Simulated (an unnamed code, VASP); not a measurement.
# H18C11O9 (amorphous polycarbonate of ethylene at 300 K) in two plane-wave programs

Wanted: the spread between two codes on one cell, functional and k mesh. Of the first pair: The structure shown is the start of the unnamed-code relaxation below; VASP solves that cell, so the two are compared at the walk's first step.

Main program and level: unnamed code; plane waves, with VASP 6.6.1 beside it; LDA.

## Step 1: The starting structure

The cell holds 152 atoms: 44 C, 36 O and 72 H. Its edges and angles: a = 11.509 Å, b = 11.509 Å, c = 11.509 Å, α = 90.0°, β = 90.0°, γ = 90.0°. As first built, before any earlier steps moved the atoms or strained the cell (in the runner's words): 4 polycarbonate of ethylene chains of 3 units placed at random, at 1.28 g/cm^3; overlaps pushed apart, then 20 ps at 800 K with MMFF94 bonds, angles, torsions, charges and radii (Halgren, J. Comput. Chem. 17, 490 (1996)) in harmonic and 12-6 forms; charges of ions scaled by 0.8. Snapshot after 30 ps at 300 K and fixed volume.

## Step 2: unnamed code: relaxation, LDA

The unnamed code runs on its default PAW (the set named soft_2) files.

The two programs are compared at the cell with which this relaxation starts, whose forces are those of its first step.

Contents of input.yaml:

```yaml
crystal:
  lattice:
    - [11.5093, 0.0, 0.0]
    - [0.0, 11.5093, 0.0]
    - [0.0, 0.0, 11.5093]
  atoms:
    - { symbol: C, position: [0.10218, 0.52889, 0.82842] }
    - { symbol: O, position: [0.09421, 0.46544, 0.73091] }
    - { symbol: C, position: [0.04355, 0.35886, 0.74461] }
    - { symbol: O, position: [0.03819, 0.3013, 0.83421] }
    - { symbol: O, position: [0.98982, 0.33857, 0.64357] }
    - { symbol: C, position: [0.92961, 0.23319, 0.63733] }
    - { symbol: C, position: [0.97031, 0.16627, 0.52653] }
    - { symbol: O, position: [0.08846, 0.1251, 0.53752] }
    - { symbol: C, position: [0.10942, 0.06926, 0.4406] }
    - { symbol: O, position: [0.04344, 0.05528, 0.3602] }
    - { symbol: O, position: [0.21776, 0.01986, 0.45227] }
    - { symbol: C, position: [0.24735, 0.95243, 0.35104] }
    - { symbol: C, position: [0.29982, 0.02362, 0.25392] }
    - { symbol: O, position: [0.41952, 0.05993, 0.27812] }
    - { symbol: C, position: [0.42054, 0.16954, 0.32863] }
    - { symbol: O, position: [0.33728, 0.22838, 0.34848] }
    - { symbol: O, position: [0.53373, 0.19772, 0.35965] }
    - { symbol: C, position: [0.53945, 0.31626, 0.39075] }
    - { symbol: C, position: [0.65709, 0.33936, 0.45259] }
    - { symbol: C, position: [0.75045, 0.32726, 0.36413] }
    - { symbol: H, position: [0.08444, 0.6229, 0.82511] }
    - { symbol: H, position: [0.03309, 0.49554, 0.88723] }
    - { symbol: H, position: [0.18348, 0.5046, 0.86842] }
    - { symbol: H, position: [0.95312, 0.18404, 0.71587] }
    - { symbol: H, position: [0.83926, 0.25617, 0.63368] }
    - { symbol: H, position: [0.95773, 0.21881, 0.4506] }
    - { symbol: H, position: [0.91765, 0.09183, 0.51724] }
    - { symbol: H, position: [0.17176, 0.90188, 0.31333] }
    - { symbol: H, position: [0.30982, 0.88986, 0.37732] }
    - { symbol: H, position: [0.25236, 0.10581, 0.23364] }
[... 116 atom lines left out ...]
    - { symbol: H, position: [0.9348, 0.01411, 0.92582] }
    - { symbol: H, position: [0.09375, 0.82814, 0.80407] }
    - { symbol: H, position: [0.99336, 0.9127, 0.73123] }
    - { symbol: H, position: [0.20517, 0.00396, 0.86301] }
    - { symbol: H, position: [0.18666, 0.98841, 0.7088] }
    - { symbol: H, position: [0.10916, 0.0908, 0.7826] }
kpoints:
  mp_grid: { grid: [1, 1, 1] }
hamiltonian:
  xc: lda
scf:
  occupations: { method: fixed }
output:
  forces: true
relax:
  f_tol: 0.05
  max_steps: 150
  cell: {}
```

The run is started by

```sh
> dft run input.yaml --threads 4 --pin off --max-ram 8192MiB --backend cpu --events-out ev --progress --plain --runs-dir out
```

Numbers of over 12 decimals in the logs are rounded to 6 here.

What it wrote:

```text
Engine: dft, x86_64-unknown-linux-gnu
Pseudopotentials: kind: paw
Pseudopotential: C, paw, valence charge 4, recommended cutoff 420 eV (normal), C.paw
Pseudopotential: O, paw, valence charge 6, recommended cutoff 420 eV (normal), O.paw
Pseudopotential: H, paw, valence charge 1, recommended cutoff 420 eV (normal), H.paw
Functional definition: SPW92
  exchange = slater_x
  correlation = pw_c
Crystal: 152 atoms, lattice volume = 1524.568 Å³
Basis set: ecut = 420 eV, 29711 PW (Γ)
Bands: 384, of which v1, the nominal top of the filled ones, is band 232 counted from 1 (231 counted from 0)
Symmetry: 1 space group operations
Space group: P1 (ITA 1), of the structure as read, at distance tolerance 1.2e-4 Å
k-points: 1
Non-local potential: C, projectors of the file, l = 0: 2, l = 1: 2, l = 2: 1
Non-local potential: O, projectors of the file, l = 0: 2, l = 1: 2, l = 2: 1
Non-local potential: H, projectors of the file, l = 0: 2, l = 1: 1
PAW form: soft (Blöchl's): semilocal exchange-correlation on the pseudo side does not see the compensation charge
PAW frozen core: C, regenerated for the run's functional, and the local potential with it (the file was generated under x = pbe(κ = 0.804, μ = 0.219515), c = pbe(β = 0.066725))
PAW frozen core: O, regenerated for the run's functional, and the local potential with it (the file was generated under x = pbe(κ = 0.804, μ = 0.219515), c = pbe(β = 0.066725))
PAW one-centre angular grid: C, 110 points (default); XC on 64 Gauss nodes
PAW one-centre angular grid: O, 110 points (default); XC on 64 Gauss nodes
PAW one-centre angular grid: H, 110 points (default); XC on 64 Gauss nodes
Initial density: superposition of atomic densities (neutral atoms: chi_scale 0, normalization atom), corrected by the library's trained network
Initial wavefunctions: pseudopotential atomic-orbital guess
Functional: x = slater, c = lda
SCF iter   1: F=—  HF=-31781.771274 eV  |F-HF|=—  |Δ(HF+E_count)|=         —  Δρ=1.11e-2  dr2=1.44e0  ethr=1.77e-3  ⟨swp⟩=5.0  Hψ=1207  notcnv=0  defer=149
preconditioner: auto → Resta (q_TF=auto, 2.238 Å⁻¹)  ε∞=2.5  [insulator: Δε(μ)=5.154 eV  Ē_g=16.812 eV  n_scr=256 (ndim 8)  ℏωp=20.5 eV  f_vac=0.234  ε∞_Penn≈2.5]
SCF iter   2: F=—  HF=-31781.366750 eV  |F-HF|=—  |Δ(HF+E_count)|=   4.05e-1  Δρ=4.76e-3  dr2=2.67e-1  ethr=3.11e-4  ⟨swp⟩=2.0  Hψ=600  notcnv=0  defer=150
SCF iter   3: F=—  HF=-31781.293527 eV  |F-HF|=—  |Δ(HF+E_count)|=   7.32e-2  Δρ=2.23e-3  dr2=7.21e-2  ethr=5.75e-5  ⟨swp⟩=3.0  Hψ=446  notcnv=0  defer=68
automatic band count: iteration 3 solves 302 bands in place of 384: the levels show a gap, and the empty bands left out lie too high to hold charge; the band table lists the bands solved (type scf.n_extra_bands for more)
SCF iter   4: F=—  HF=-31781.275652 eV  |F-HF|=—  |Δ(HF+E_count)|=   1.79e-2  Δρ=7.62e-4  dr2=8.65e-3  ethr=1.55e-5  ⟨swp⟩=3.0  Hψ=447  notcnv=0  defer=68
SCF iter   5: F=—  HF=-31781.274570 eV  |F-HF|=—  |Δ(HF+E_count)|=   1.08e-3  Δρ=3.27e-4  dr2=1.54e-3  ethr=1.87e-6  ⟨swp⟩=2.0  Hψ=469  notcnv=0  defer=68
SCF iter   6: F=—  HF=-31781.274614 eV  |F-HF|=—  |Δ(HF+E_count)|=   4.36e-5  Δρ=1.05e-4  dr2=2.15e-4  ethr=3.33e-7  ⟨swp⟩=2.0  Hψ=463  notcnv=0  defer=67
SCF iter   7: F=—  HF=-31781.274629 eV  |F-HF|=—  |Δ(HF+E_count)|=   1.53e-5  Δρ=4.05e-5  dr2=2.64e-5  ethr=4.62e-8  ⟨swp⟩=2.0  Hψ=463  notcnv=0  defer=66
SCF iter   8: F=—  HF=-31781.274719 eV  |F-HF|=—  |Δ(HF+E_count)|=   9.02e-5  Δρ=2.32e-5  dr2=7.55e-6  ethr=5.69e-9  ⟨swp⟩=2.0  Hψ=529  notcnv=0  defer=66
SCF iter   9: F=—  HF=-31781.274720 eV  |F-HF|=—  |Δ(HF+E_count)|=   8.96e-7  Δρ=6.52e-6  dr2=6.87e-7  ethr=1.63e-9  ⟨swp⟩=2.0  Hψ=463  notcnv=0  defer=66
SCF iter  10: F=—  HF=-31781.274721 eV  |F-HF|=—  |Δ(HF+E_count)|=   4.15e-7  Δρ=3.98e-6  dr2=2.32e-7  ethr=1.48e-10  ⟨swp⟩=2.0  Hψ=469  notcnv=0  defer=66
SCF iter  11: F=-31781.274721 eV  HF=-31781.274721 eV  |F-HF|=2.42e-8  |Δ(HF+E_count)|=   5.04e-8  Δρ=1.00e-6  dr2=1.93e-8  ethr=2.16e-11  ⟨swp⟩=4.0  Hψ=947  notcnv=0
SCF 1 converged in 11 iterations: F = -31781.274721 eV  dr2 = 1.93e-8
  greatest PAW one-centre occupation: 0.874 electrons in one spin orbital (limit 2), on the O atom at site 15 (counted from 0), in its partial waves of l = 0
relax step   1: F+E_penalty+E_count = -31781.27472076 eV  Δ(F+E_penalty+E_count) = +0.000e0 eV  max|allowed force component| = 3.821e0 eV/Å  Δτ_max = 0.0000 Å  P = -1.870 GPa  Ω = 1524.568 Å³  (11 SCF iters, dr2 threshold 1.00e-7 eV, accepted)
Crystal: 152 atoms, lattice volume = 1468.658 Å³
Basis set: ecut = 420 eV, 28627 PW (Γ)
Initial density: handed on by an earlier stage of this run
Initial wavefunctions: those handed on with the density
iter 1 solved again at ethr=7.99e-4 eV; its pass at ethr=3.10e-3 eV (dr2=3.71e0 eV) is discarded
[...]
- { symbol: O, position: [0.421149, 0.753921, 0.186045] }
    - { symbol: C, position: [0.507451, 0.706155, 0.259771] }
    - { symbol: O, position: [0.570892, 0.616121, 0.241341] }
    - { symbol: O, position: [0.511485, 0.772824, 0.357319] }
    - { symbol: C, position: [0.605144, 0.732738, 0.441289] }
    - { symbol: C, position: [0.730885, 0.762272, 0.402226] }
    - { symbol: O, position: [0.762589, 0.885768, 0.430613] }
    - { symbol: C, position: [0.728860, 0.980153, 0.357414] }
    - { symbol: O, position: [0.738369, 0.086347, 0.388016] }
    - { symbol: O, position: [0.688904, 0.943605, 0.252649] }
    - { symbol: C, position: [0.662491, 0.042087, 0.166908] }
    - { symbol: C, position: [0.587230, -0.00893847, 0.067315] }
    - { symbol: C, position: [0.644873, 0.879014, 1.011820] }
    - { symbol: H, position: [0.396675, 0.825784, 0.584902] }
    - { symbol: H, position: [0.399821, 0.662812, 0.547704] }
    - { symbol: H, position: [0.260206, 0.753111, 0.527408] }
    - { symbol: H, position: [0.399512, 0.861700, 0.972969] }
    - { symbol: H, position: [0.253909, 0.811685, 0.029811] }
    - { symbol: H, position: [0.496826, 0.660279, 0.046103] }
    - { symbol: H, position: [0.351486, 0.607188, 0.090950] }
    - { symbol: H, position: [0.585477, 0.784838, 0.521891] }
    - { symbol: H, position: [0.598137, 0.631601, 0.457851] }
    - { symbol: H, position: [0.797247, 0.701345, 0.452037] }
    - { symbol: H, position: [0.740693, 0.745896, 0.306889] }
    - { symbol: H, position: [0.750225, 0.076755, 0.135848] }
    - { symbol: H, position: [0.615859, 0.118544, 0.211802] }
    - { symbol: H, position: [0.574053, 0.067445, 0.000779575] }
    - { symbol: H, position: [0.496195, 0.969649, 0.100904] }
    - { symbol: H, position: [0.655172, 0.799435, 0.075007] }
    - { symbol: H, position: [0.737147, 0.899109, 0.981479] }
    - { symbol: H, position: [0.590731, 0.849169, 0.933867] }
    - { symbol: C, position: [0.714972, 0.932154, 0.716169] }
    - { symbol: O, position: [0.636685, 0.036737, 0.731888] }
    - { symbol: C, position: [0.544658, 0.047597, 0.653791] }
    - { symbol: O, position: [0.524274, -0.020163, 0.571583] }
    - { symbol: O, position: [0.477634, 0.147390, 0.679578] }
    - { symbol: C, position: [0.378986, 0.174406, 0.597667] }
    - { symbol: C, position: [0.317681, 0.292168, 0.632439] }
    - { symbol: O, position: [0.396275, 0.394234, 0.611843] }
    - { symbol: C, position: [0.448041, 0.444791, 0.706073] }
    - { symbol: O, position: [0.423939, 0.426020, 0.808269] }
    - { symbol: O, position: [0.532284, 0.522712, 0.667817] }
    - { symbol: C, position: [0.605005, 0.579774, 0.757023] }
    - { symbol: C, position: [0.724379, 0.512102, 0.778019] }
    - { symbol: O, position: [0.791834, 0.503349, 0.672408] }
    - { symbol: C, position: [0.866187, 0.597319, 0.651415] }
    - { symbol: O, position: [0.876285, 0.689261, 0.710357] }
    - { symbol: O, position: [0.927019, 0.572194, 0.555075] }
    - { symbol: C, position: [0.019103, 0.659492, 0.525849] }
    - { symbol: C, position: [0.074031, 0.617644, 0.413174] }
    - { symbol: C, position: [0.144628, 0.496081, 0.427375] }
    - { symbol: H, position: [0.664029, 0.846020, 0.730004] }
    - { symbol: H, position: [0.751846, 0.933385, 0.626389] }
    - { symbol: H, position: [0.787908, 0.935913, 0.784860] }
    - { symbol: H, position: [0.415089, 0.182426, 0.507734] }
    - { symbol: H, position: [0.312911, 0.098346, 0.597003] }
    - { symbol: H, position: [0.293665, 0.290295, 0.726644] }
[...]
- { symbol: C, position: [0.958133, 0.163959, 0.095468] }
    - { symbol: O, position: [0.083271, 0.163785, 0.066308] }
    - { symbol: C, position: [0.139076, 0.270707, 0.077222] }
    - { symbol: O, position: [0.095314, 0.366851, 0.111909] }
    - { symbol: O, position: [0.252939, 0.254122, 0.042345] }
    - { symbol: C, position: [0.328750, 0.358634, 0.052968] }
    - { symbol: C, position: [0.455973, 0.311142, 0.034397] }
    - { symbol: O, position: [0.532222, 0.415300, 0.047795] }
    - { symbol: C, position: [0.650690, 0.387783, 0.048613] }
    - { symbol: O, position: [0.694882, 0.284515, 0.041145] }
    - { symbol: O, position: [0.712119, 0.492082, 0.058963] }
    - { symbol: C, position: [0.841051, 0.473453, 0.072860] }
    - { symbol: C, position: [0.895927, 0.590028, 0.115387] }
    - { symbol: O, position: [0.878193, 0.687066, 0.028289] }
    - { symbol: C, position: [0.970064, 0.764472, 1.015761] }
    - { symbol: O, position: [0.069591, 0.754353, 0.065145] }
    - { symbol: O, position: [0.933305, 0.854240, 0.940052] }
    - { symbol: C, position: [1.023754, 0.938719, 0.902575] }
    - { symbol: C, position: [0.077979, 0.897306, 0.789293] }
    - { symbol: C, position: [0.178200, -0.017451, 0.752425] }
[...]
- { symbol: H, position: [0.851803, 0.620302, 0.197109] }
    - { symbol: H, position: [0.093993, 0.947194, 0.974138] }
    - { symbol: H, position: [0.976178, 0.029917, 0.890998] }
    - { symbol: H, position: [0.113748, 0.800999, 0.802278] }
    - { symbol: H, position: [1.004944, 0.892717, 0.719779] }
    - { symbol: H, position: [0.253681, -0.016206, 0.819516] }
    - { symbol: H, position: [0.216363, 0.954222, 0.667666] }
    - { symbol: H, position: [0.144377, 0.079370, 0.738903] }
```

Elapsed: 6.5 min, on 4 threads of Intel Xeon Platinum 8375C at 2.90GHz (Ice Lake), shared host; peak memory 1.7 GiB.

Reading the cycles: dr2 is the Hartree energy of the density residual (eV), the measure of convergence; HF is the Harris–Foulkes estimate of the energy, which meets the free energy F at convergence.

## Step 3: VASP: single point, LDA, start cell, pair 1

The same cell, functional (in two slightly different forms) and mesh now go to VASP, with its own data sets.

Lines of VASP's logs that name or quote its potential files are left out.

Contents of INCAR:

```
SYSTEM = H18C11O9
PREC = Accurate
ENCUT = 520
EDIFF = 1E-06
NELM = 120
ISMEAR = 0
SIGMA = 0.01
LREAL = Auto
ALGO = Normal
GGA = PW92
NBANDS = 338
LORBIT = 11
LWAVE = .FALSE.
LCHARG = .FALSE.
ISIF = 2
LASPH = .TRUE.
GGA_COMPAT = .FALSE.
EFERMI = MIDGAP
```

Contents of POSCAR:

```
H18C11O9
1.0
   11.5093000000      0.0000000000      0.0000000000
    0.0000000000     11.5093000000      0.0000000000
    0.0000000000      0.0000000000     11.5093000000
C O H
44 36 72
Direct
    0.1021782385      0.5288940248      0.8284170193
    0.0435473921      0.3588576195      0.7446065356
    0.9296134430      0.2331940257      0.6373280738
    0.9703109659      0.1662742304      0.5265307186
    0.1094158637      0.0692570356      0.4406002103
    0.2473477970      0.9524297742      0.3510378563
    0.2998184077      0.0236156847      0.2539163980
    0.4205381735      0.1695411537      0.3286298906
    0.5394507051      0.3162572876      0.3907535645
    0.6570860087      0.3393603434      0.4525905138
    0.7504539807      0.3272570877      0.3641316153
    0.3063261884      0.7697427298      0.6042330985
    0.3249806678      0.7718888203      0.8000225904
    0.3577628526      0.7637475780      0.9996090118
    0.3595527095      0.6733598047      0.1002406749
    0.4644765537      0.6613086808      0.2681831215
    0.6063705004      0.6736899725      0.4062801387
    0.7148740584      0.7088180862      0.3299592503
    0.7520179333      0.9173711694      0.3218527625
    0.6706402648      0.0145186936      0.1698191897
    0.5871425717      0.0135629447      0.0660683100
    0.6310983292      0.9273457117      0.9715708166
    0.6655400415      0.9400571712      0.6913973917
    0.5343331045      0.0856785382      0.6513862702
    0.3782593207      0.2041913930      0.6577810988
    0.3422623444      0.3303067954      0.6746022782
    0.4892043825      0.4578992641      0.7198960840
    0.6202375470      0.6141641976      0.7518094063
    0.7384028568      0.5522403621      0.7594119538
    0.8709912853      0.6168837375      0.6174137437
[... 116 atom lines left out ...]
    0.9348005526      0.0141103282      0.9258165136
    0.0937502715      0.8281389833      0.8040714900
    0.9933618899      0.9126966888      0.7312260520
    0.2051732078      0.0039620133      0.8630064383
    0.1866577463      0.9884093733      0.7088007090
    0.1091638935      0.0907961388      0.7826018959
```

Contents of KPOINTS:

```
Automatic mesh
0
Gamma
1 1 1
0 0 0
```

The projector-augmented-wave data sets are C, O and H (LDA family, release 64).

The run is started by

```sh
> export OMP_NUM_THREADS=3
> mpirun -np 1 vasp_gam
```

What it wrote:

```text
[banner, memory and clock lines left out]
running    1 mpi-ranks, on    1 nodes
[...]
Offloading initialized ...    1 GPUs detected
[...]
|                                                                             |
|               ----> ADVICE to this user running VASP <----                  |
|                                                                             |
|     You enforced a specific xc type in the INCAR file but a different       |
|     [... a line on the potential file left out ...]
|     I HOPE YOU KNOW WHAT YOU ARE DOING!                                     |
|                                                                             |

 LDA part: xc-table for (Slater(with rela. corr.)+PW92), standard interpolation
 POSCAR, INCAR and KPOINTS ok, starting setup
[...]
entering main loop
       N       E                     dE             d eps       ncg     rms          rms(c)
DAV:   1     0.351907540585E+04    0.35191E+04   -0.25593E+05   700   0.130E+03
DAV:   2    -0.657726071354E+03   -0.41768E+04   -0.39638E+04   830   0.314E+02
DAV:   3    -0.104107131812E+04   -0.38335E+03   -0.37957E+03   832   0.981E+01
DAV:   4    -0.104973272284E+04   -0.86614E+01   -0.86141E+01   840   0.160E+01
[...]
DAV:  17    -0.967956005297E+03    0.72930E-05   -0.37355E-05   880   0.207E-02    0.626E-03
DAV:  18    -0.967956004233E+03    0.10640E-05   -0.10666E-05   840   0.960E-03    0.385E-03
DAV:  19    -0.967956003601E+03    0.63208E-06   -0.13245E-06   584   0.586E-03
   1 F= -.96795600E+03 E0= -.96795600E+03  d E =0.000000E+00
```

Hardware: 1 × NVIDIA H100 80GB HBM3 (shared with other runs) with 1 MPI rank × 3 threads of AMD EPYC 7R13 (Zen 3), shared host.

OUTCAR, selected parts (step 3):

```text
  FREE ENERGIE OF THE ION-ELECTRON SYSTEM (eV)
  ---------------------------------------------------
  free  energy   TOTEN  =      -967.9560036005 eV

  energy  without entropy=     -967.9560036005  energy(sigma->0) =     -967.95600360
```

The run ends at a pressure of -1.29 GPa, with forces up to 5.3 eV/Å.

[end of part 1 of 2]

[Lines on the potential files, build, host, timing and source positions are cut from VASP's logs without a mark.]

[Logs are printed without paths, hosts, clocks, repeated set-up lines and the standing remarks that a program may print on its own settings, such as how far it seeks lower states.]

[Hosts, paths, dates, database ids (printed as entryN), source tags and the programs' standing remarks are cut or masked in the printed files.]

[VASP runs that did not converge can be left out without a line of their own.]

[The MMFF94 radii named for the starting cell were scaled by 0.96; in molecules described by MMFF94, hydrogen bound to N, O or S took a small fixed 12-6 site in their place.]
